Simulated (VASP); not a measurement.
# LiPb (R-3m) in VASP: notebook

Runs on LiPb. Level: r2SCAN. Tasks: single point.

Everything below comes from runs of VASP 6.6.1. Logs are shortened: lines on timing, memory, paths and dates and some standing lists are left out, and cuts for length are marked.

## Step 1: The cell of the first run

It takes space group R-3m (No. 166, trigonal). Conventional cell: a = 4.912 Å, b = 4.912 Å, c = 6.002 Å, α = 90.00°, β = 90.00°, γ = 120.00°. Within 4.0 Å of Li (site symmetry -3m) lie 8 Pb at 3.00 to 3.01 Å and 6 Li at 3.47 Å. Pb (site symmetry -3m) has 8 Li at 3.00 to 3.01 Å and 6 Pb at 3.47 Å within 4.0 Å.

## Step 2: Single point, r2SCAN (strain -0.015 along x and y, -0.030 along z)

POSCAR

```
LiPb
1.0
    2.4560977796      1.4180287142      2.0007899000
   -2.4560977796      1.4180287142      2.0007899000
    0.0000000000     -2.8360574285      2.0007899000
Li Pb
1 1
Direct
    0.5000000000      0.5000000000      0.5000000000
    0.0000000000      0.0000000000      0.0000000000
```

INCAR.step1

```
PREC = Accurate
ENCUT = 520
ISMEAR = 0
SIGMA = 0.15
LREAL = F
LASPH = T
NELM = 80
NBANDS = 16
GGA = PE
ALGO = Normal
EDIFF = 1E-4
LWAVE = T
LCHARG = F
```

INCAR.step2

```
PREC = Accurate
ENCUT = 520
EDIFF = 1E-6
ISMEAR = 0
SIGMA = 0.15
LREAL = F
LASPH = T
NELM = 80
ALGO = Normal
ISIF = 2
LWAVE = F
LCHARG = T
METAGGA = R2SCAN
LMIXTAU = T
LELF = T
LVHAR = T
NBANDS = 16
ISTART = 1
```

KPOINTS

```
regular mesh
0
Gamma
  12 12 12
```

Potentials or basis: VASP PAW PBE potentials, release 64 (Li_sv, Pb_d).

Started as:

```console
> cat potpaw_PBE.64/Li_sv/POTCAR potpaw_PBE.64/Pb_d/POTCAR > POTCAR
> cp INCAR.step1 INCAR
> mpirun -np 1 vasp_std > vasp.out
> cp INCAR.step2 INCAR
> mpirun -np 1 vasp_std > vasp.out
```

OUTCAR:

```text
PREC = Accurate
   ENCUT = 520
   EDIFF = 1E-6
   ISMEAR = 0
   LREAL = F
   LASPH = T
   NELM = 80
   ISIF = 2
   METAGGA = R2SCAN
   ISTART = 1

 ion  position               nearest neighbor table
   1  0.500  0.500  0.500-   2 3.00   2 3.00   2 3.01   2 3.01   2 3.01   2 3.01   2 3.01   2 3.01

   2  0.000  0.000  0.000-   1 3.00   1 3.00   1 3.01   1 3.01   1 3.01   1 3.01   1 3.01   1 3.01

  LATTYP: Found a trigonal (rhomboedric) cell.
 ALAT       =     3.4707898181
 COS(alpha) =    -0.0015316337

  Lattice vectors:

 A1 = (   2.4560977796,   1.4180287142,   2.0007899000)
 A2 = (  -2.4560977796,   1.4180287142,   2.0007899000)
 A3 = (   0.0000000000,  -2.8360574285,   2.0007899000)

Analysis of symmetry for initial positions (statically):
=====================================================================
 Subroutine PRICEL returns:
 Original cell was already a primitive cell.

 Routine SETGRP: Setting up the symmetry group for a
 trigonal (rhombohedral) supercell.

 Subroutine GETGRP returns: Found 12 space group operations
 (whereof 12 operations were pure point group operations)
 out of a pool of 12 trial point group operations.

The static configuration has the point symmetry D_3d.

Analysis of symmetry for dynamics (positions and initial velocities):
=====================================================================
 Subroutine PRICEL returns:
 Original cell was already a primitive cell.

 Routine SETGRP: Setting up the symmetry group for a
 trigonal (rhombohedral) supercell.

 Subroutine GETGRP returns: Found 12 space group operations
 (whereof 12 operations were pure point group operations)
 out of a pool of 12 trial point group operations.

The dynamic configuration has the point symmetry D_3d.

 Subroutine INISYM returns: Found 12 space group operations
 (whereof 12 operations are pure point group operations),
 and found     1 'primitive' translations

----------------------------------------------------------------------------------------

                                     Primitive cell

  volume of cell :      41.8103

  direct lattice vectors                    reciprocal lattice vectors
     2.456097780  1.418028714  2.000789900     0.203574957  0.117534056  0.166600868
    -2.456097780  1.418028714  2.000789900    -0.203574957  0.117534056  0.166600868
     0.000000000 -2.836057429  2.000789900     0.000000000 -0.235068113  0.166600868

  length of vectors
     3.470789818  3.470789818  3.470789818     0.288119535  0.288119535  0.288119535

  position of ions in fractional coordinates (direct lattice)
     0.500000000  0.500000000  0.500000000
     0.000000000  0.000000000  0.000000000

  ion indices of the primitive-cell ions
   primitive index   ion index
                 1           1
                 2           2

----------------------------------------------------------------------------------------

 KPOINTS: regular mesh

Automatic generation of k-mesh.
 Grid dimensions read from file:
 generate k-points for:   12   12   12

 Generating k-lattice:

  Cartesian coordinates                     Fractional coordinates (reciprocal lattice)
     0.016964580  0.009794505  0.013883406     0.083333333 -0.000000000 -0.000000000
    -0.016964580  0.009794505  0.013883406    -0.000000000  0.083333333 -0.000000000
     0.000000000 -0.019589009  0.013883406     0.000000000  0.000000000  0.083333333

  Length of vectors
     0.024009961  0.024009961  0.024009961

  Shift w.r.t. Gamma in fractional coordinates (k-lattice)
     0.000000000  0.000000000  0.000000000

 Subroutine IBZKPT returns following result:
 ===========================================

 Found    189 irreducible k-points:

 Following reciprocal coordinates:
            Coordinates               Weight
  0.000000  0.000000  0.000000      1.000000
  0.083333  0.000000 -0.000000      6.000000
  0.166667 -0.000000 -0.000000      6.000000
  0.250000  0.000000  0.000000      6.000000
  0.333333  0.000000  0.000000      6.000000
  0.416667  0.000000  0.000000      6.000000
[... 16 lines left out ...]
  0.500000  0.166667  0.000000     12.000000
 -0.416667  0.166667 -0.000000     12.000000
 [... further k-points ...]
   k-points           NKPTS =    189   k-points in BZ     NKDIM =    189   number of bands    NBANDS=     16
   number of dos      NEDOS =    301   number of ions     NIONS =      2
   total plane-waves  NPLWV =  21952
   dimension x,y,z NGX =    28 NGY =   28 NGZ =   28
   dimension x,y,z NGXF=    56 NGYF=   56 NGZF=   56
   ions per type =               1   1
   NGX,Y,Z   is equivalent  to a cutoff of  13.41, 13.41, 13.41 a.u.
   NGXF,Y,Z  is equivalent  to a cutoff of  26.82, 26.82, 26.82 a.u.
 SYSTEM =  unknown system
   PREC   = accura    normal or accurate (medium, high low for compatibility)
   ISTART =      1    job   : 0-new  1-cont  2-samecut
   ICHARG =      0    charge: 1-file 2-atom 10-const
   ISPIN  =      1    spin polarized calculation?
   LNONCOLLINEAR =      F non collinear calculations
   LSORBIT =      F    spin-orbit coupling
   LASPH  =      T    aspherical Exc in radial PAW
   ENCUT  =  520.0 eV  38.22 Ry    6.18 a.u.   6.45  6.45  6.45*2*pi/ulx,y,z
   NELM   =     80;   NELMIN=  2; NELMDL=  0     # of ELM steps
   EDIFF  = 0.1E-05   stopping-criterion for ELM
   LREAL  =      F    real-space projection
   EDIFFG = 0.1E-04   stopping-criterion for IOM
   NSW    =      0    number of steps for IOM
   IBRION =     -1    ionic relax: 0-MD 1-quasi-New 2-CG
   NFREE  =      0    steps in history (QN), initial steepest desc. (CG)
   ISIF   =      2    stress and relaxation
   ISYM   =      2    0-nonsym 1-usesym 2-fastsym
   POTIM  = 0.5000    time-step for ionic-motion
   TEBEG  =    0.0;   TEEND  =   0.0 temperature during run
   PSTRESS=    0.0 pullay stress
   NELECT =      17.0000    total number of electrons
   NUPDOWN=      -1.0000    fix difference up-down
   EMIN   =  10.00;   EMAX   =-10.00  energy-range for DOS
   EFERMI =   0.00;   METHOD = LEGACY
   ISMEAR =     0;   SIGMA  =   0.15  broadening in eV -4-tet -1-fermi 0-gaus
   EFERMI_NEDOS =   21; number of points for ismear=-14 and -15
   IALGO  =     38    algorithm
   IMIX   =      4    mixing-type and parameters
     AMIX     =   0.40;   BMIX     =  1.00
     AMIX_MAG =   1.60;   BMIX_MAG =  1.00
  volume/ion in A,a.u.               =      20.91       141.07
  Fermi-wavevector in a.u.,A,eV,Ry     =   1.212821  2.291899 20.013279  1.470934
  Thomas-Fermi vector in A             =   2.348293
   LORBIT       =      0    0 simple, 1 ext, 2 COOP (PROOUT), +10 PAW based schemes
   METAGGA = R2SCAN    functional components
   LHFCALC =     F    Hartree Fock is set to
   AEXX    =    0.0000 exact exchange contribution
   IVDW    =     0    specifies the selected vdW correction
   LEPSILON=     F    determine dielectric tensor
   LRPA    =     F    only Hartree local field effects (RPA)
 non-spin polarized calculation
 Gauss-broadening in eV      SIGMA  =   0.15
  energy-cutoff  :      520.00
  volume of cell :       41.81
 maximum number of plane-waves:      1141
 NGX is ok and might be reduce to    28
   NGX = 13   NGY = 13   NGZ = 13

 number of electron      17.0000006 magnetization

 Free energy of the ion-electron system (eV)
  ---------------------------------------------------
  ext. energy  EPLUGINS =         0.00000000
  ---------------------------------------------------
  free energy    TOTEN  =       -59.30205586 eV

  energy without entropy =      -59.29362850  energy(sigma->0) =      -59.29784218

 E-fermi :   6.1203     XC(G=0): -10.4633

 val. band max:        6.1202664902   @ k =   0.5000   0.2500   0.0000
 cond. band min:       6.1645948995   @ k =   0.1667   0.0833   0.0000
 fundamental gap:      0.0443284094
 Fermi energy:         6.1203377086

 k-point     1 :       0.0000    0.0000    0.0000
  band No.  band energies     occupation
      1     -42.4389      2.00000
      2     -11.5147      2.00000
      3     -11.5147      2.00000
      4     -11.1935      2.00000
      5     -11.1930      2.00000
      6     -11.1930      2.00000
[... 8 lines left out ...]
     15      20.6280      0.00000
     16      20.6794      0.00000

 k-point     2 :       0.0833    0.0000   -0.0000
  band No.  band energies     occupation
      1     -42.4388      2.00000
      2     -11.5133      2.00000
      3     -11.4959      2.00000
      4     -11.2003      2.00000
      5     -11.2000      2.00000
      6     -11.1925      2.00000
[... 8 lines left out ...]
     15      20.1180      0.00000
     16      20.2983      0.00000

 k-point     3 :       0.1667   -0.0000   -0.0000
  band No.  band energies     occupation
      1     -42.4385      2.00000
      2     -11.5096      2.00000
      3     -11.4451      2.00000
      4     -11.2193      2.00000
      5     -11.2189      2.00000
      6     -11.1909      2.00000
[... 8 lines left out ...]
     15      18.8023      0.00000
     16      19.5744      0.00000

 k-point     4 :       0.2500    0.0000    0.0000
  band No.  band energies     occupation
      1     -42.4381      2.00000
      2     -11.5045      2.00000
      3     -11.3764      2.00000
      4     -11.2451      2.00000
      5     -11.2447      2.00000
      6     -11.1886      2.00000
[... 8 lines left out ...]
     15      17.6931      0.00000
     16      18.8959      0.00000
[... 324 lines left out ...]
 k-point    22 :       0.4167    0.1667   -0.0000
  band No.  band energies     occupation
      1     -42.4370      2.00000
      2     -11.4485      2.00000
      3     -11.3229      2.00000
      4     -11.2857      2.00000
      5     -11.2239      2.00000
      6     -11.2094      2.00000
[... 8 lines left out ...]
     15      17.9707      0.00000
     16      19.4647      0.00000

 k-point    23 :       0.5000    0.1667    0.0000
  band No.  band energies     occupation
      1     -42.4369      2.00000
      2     -11.4469      2.00000
      3     -11.3303      2.00000
      4     -11.2923      2.00000
      5     -11.2087      2.00000
      6     -11.2056      2.00000
[... 8 lines left out ...]
     15      18.5982      0.00000
     16      18.6646      0.00000

 k-point    24 :      -0.4167    0.1667   -0.0000
  band No.  band energies     occupation
      1     -42.4370      2.00000
      2     -11.4485      2.00000
      3     -11.3230      2.00000
      4     -11.2856      2.00000
      5     -11.2238      2.00000
      6     -11.2094      2.00000
[... 8 lines left out ...]
     15      17.9417      0.00000
     16      19.5100      0.00000

 [... further k-points ...]

------------------------ aborting loop because EDIFF is reached ----------------------------------------

  FORCE on cell =-STRESS in cart. coord.  units (eV):
  Direction    XX          YY          ZZ          XY          YZ          ZX
  --------------------------------------------------------------------------------------
  -------------------------------------------------------------------------------------
  Total        0.6538073      0.6538073      0.6838834      0.0000000     -0.0000000      0.0000000
  in kB       25.0539917     25.0539917     26.2065132      0.0000000     -0.0000000      0.0000000
  external PRESSURE =      25.4381655 kB  Pullay stress =       0.0000000 kB

 VOLUME and BASIS-vectors are now :
 -----------------------------------------------------------------------------
  energy-cutoff  :      520.00
  volume of cell :       41.81
      direct lattice vectors                 reciprocal lattice vectors
     2.456097780  1.418028714  2.000789900     0.203574957  0.117534056  0.166600868
    -2.456097780  1.418028714  2.000789900    -0.203574957  0.117534056  0.166600868
     0.000000000 -2.836057429  2.000789900     0.000000000 -0.235068113  0.166600868

 POSITION                                       TOTAL-FORCE (eV/Angst)
 -----------------------------------------------------------------------------------
      0.00000     -0.00000      3.00118        -0.000000      0.000000     -0.000000
      0.00000      0.00000      0.00000         0.000000     -0.000000      0.000000
 -----------------------------------------------------------------------------------
    total drift:                               -0.000000     -0.000000      0.000000

  FREE ENERGIE OF THE ION-ELECTRON SYSTEM (eV)
  ---------------------------------------------------
  free  energy   TOTEN  =       -59.3020558605 eV

  energy  without entropy=      -59.2936284987  energy(sigma->0) =      -59.29784218
```

Wall time 6.7 min (1 thread of Intel Xeon Platinum 8259CL at 2.50GHz (Skylake/Cascade Lake), shared host); peak memory 0.25 GiB.

Results:

```yaml
Free_energy: -59.3021 eV
Band_gap_on_the_k_mesh: zero (an odd number of electrons rules out a gap without spin polarisation)
```

Caveat: the cell differs from its parent crystal (strain -0.015 along x and y, -0.030 along z); the cutoff is under 1.25 times the usual one of these potentials, so pressure, stress and relaxed cells hold a basis-set (Pulay) error; the PAW data sets were made with another functional, which shifts forces and pressure a little; spin-orbit coupling is left out, which moves the levels of the heavy elements.

## Step 3: Single point, r2SCAN (strain -0.015 along x and y, -0.015 along z)

POSCAR

```
LiPb
1.0
    2.4560977796      1.4180287142      2.0317299500
   -2.4560977796      1.4180287142      2.0317299500
    0.0000000000     -2.8360574285      2.0317299500
Li Pb
1 1
Direct
    0.5000000000      0.5000000000      0.5000000000
    0.0000000000      0.0000000000      0.0000000000
```

INCAR.step1

```
ALGO = Normal
EDIFF = 1E-4
ENCUT = 520
GGA = PE
ISMEAR = 0
LASPH = True
LCHARG = False
LREAL = False
LWAVE = True
NBANDS = 16
NELM = 60
PREC = Accurate
SIGMA = 0.15
```

INCAR.step2

```
ALGO = Normal
EDIFF = 1E-6
ENCUT = 520
ISIF = 2
ISMEAR = 0
ISTART = 1
LASPH = True
LCHARG = True
LELF = True
LMIXTAU = True
LREAL = False
LVHAR = True
LWAVE = False
METAGGA = R2SCAN
NBANDS = 16
NELM = 60
PREC = Accurate
SIGMA = 0.15
```

KPOINTS

```
k-points
0
Gamma
  12 12 12
```

Potentials or basis: VASP PAW PBE potentials, release 64 (Li_sv, Pb_d).

Started as:

```console
> cat potpaw_PBE.64/Li_sv/POTCAR potpaw_PBE.64/Pb_d/POTCAR > POTCAR
> cp INCAR.step1 INCAR
> mpirun -np 1 vasp_std > vasp.out
> cp INCAR.step2 INCAR
> mpirun -np 1 vasp_std > vasp.out
```

Wall time 8.5 min (1 thread of Intel Xeon Platinum 8259CL at 2.50GHz (Skylake/Cascade Lake), shared host); peak memory 0.26 GiB.

Results (log left out):

- Free energy: -59.3106 eV
- Band gap on the k mesh: zero (an odd number of electrons rules out a gap without spin polarisation)

Levels at points of the mesh, in eV from the Fermi level:
| k point | band 7 | band 8 | band 9 | band 10 | band 11 | band 12 |
| --- | --- | --- | --- | --- | --- | --- |
| (0.00, 0.00, 0.00) | -11.37 | 2.39 | 2.39 | 2.50 | 6.69 | 6.85 |
| (0.50, 0.00, 0.00) | -9.62 | -4.45 | 4.91 | 4.97 | 6.88 | 8.11 |
| (0.50, 0.50, 0.00) | -7.64 | -3.22 | -3.15 | 2.67 | 7.06 | 9.41 |
| (0.50, 0.50, 0.50) | -5.78 | -0.93 | -0.82 | -0.82 | 2.71 | 2.82 |

Caveat: the cell differs from its parent crystal (strain -0.015 along x and y, -0.015 along z); the cutoff is under 1.25 times the usual one of these potentials, so pressure, stress and relaxed cells hold a basis-set (Pulay) error; the PAW data sets were made with another functional, which shifts forces and pressure a little; spin-orbit coupling is left out, which moves the levels of the heavy elements.

## Step 4: Single point, r2SCAN (strain +0.030 along x and y, -0.015 along z)

POSCAR

```
LiPb
1.0
    2.5683052924      1.4828117519      2.0317299500
   -2.5683052924      1.4828117519      2.0317299500
    0.0000000000     -2.9656235039      2.0317299500
Li Pb
1 1
Direct
    0.5000000000      0.5000000000      0.5000000000
    0.0000000000      0.0000000000      0.0000000000
```

INCAR.step1

```
SYSTEM = LiPb
  PREC = Accurate
  ENCUT = 520
  ISMEAR = 0
  SIGMA = 0.15
  LREAL = .False.
  LASPH = .True.
  NELM = 100
  NBANDS = 16
  GGA = PE
  ALGO = Normal
  EDIFF = 1E-4
  LWAVE = .True.
  LCHARG = .False.
```

INCAR.step2

```
SYSTEM = LiPb
  PREC = Accurate
  ENCUT = 520
  EDIFF = 1E-6
  ISMEAR = 0
  SIGMA = 0.15
  LREAL = .False.
  LASPH = .True.
  NELM = 100
  ALGO = Normal
  ISIF = 2
  LWAVE = .False.
  LCHARG = .False.
  METAGGA = R2SCAN
  LMIXTAU = .True.
  NBANDS = 16
  ISTART = 1
```

KPOINTS

```
Automatic mesh
0
Gamma
  12 12 12
  0 0 0
```

Started as:

```console
> cat potpaw_PBE.64/Li_sv/POTCAR potpaw_PBE.64/Pb_d/POTCAR > POTCAR
> cp INCAR.step1 INCAR
> mpirun -np 1 vasp_std > vasp.out
> cp INCAR.step2 INCAR
> mpirun -np 1 vasp_std > vasp.out
```

Wall time 9.5 min (1 thread of Oxide Virtual Turin-like, shared host); peak memory 0.22 GiB.

Results (log left out):

* Free energy: -59.3098 eV
* Band gap on the k mesh: zero (an odd number of electrons rules out a gap without spin polarisation)

Levels at points of the mesh, in eV from the Fermi level:
```csv
k point,band 7,band 8,band 9,band 10,band 11,band 12
"(0.00, 0.00, 0.00)",-10.85,2.18,2.44,2.44,5.86,6.63
"(0.50, 0.00, 0.00)",-9.33,-4.05,4.49,4.63,6.28,7.83
"(0.50, 0.50, 0.00)",-7.64,-2.91,-2.76,2.59,6.35,9.04
"(0.50, 0.50, 0.50)",-6.07,-0.79,-0.79,-0.56,2.72,2.72
```

Caveat: the cell differs from its parent crystal (strain +0.030 along x and y, -0.015 along z); the cutoff is under 1.25 times the usual one of these potentials, so pressure, stress and relaxed cells hold a basis-set (Pulay) error; the PAW data sets were made with another functional, which shifts forces and pressure a little; spin-orbit coupling is left out, which moves the levels of the heavy elements.

[end of part 1 of 2]

The gap in the log of VASP goes by the Fermi energy; the results here count the filled bands.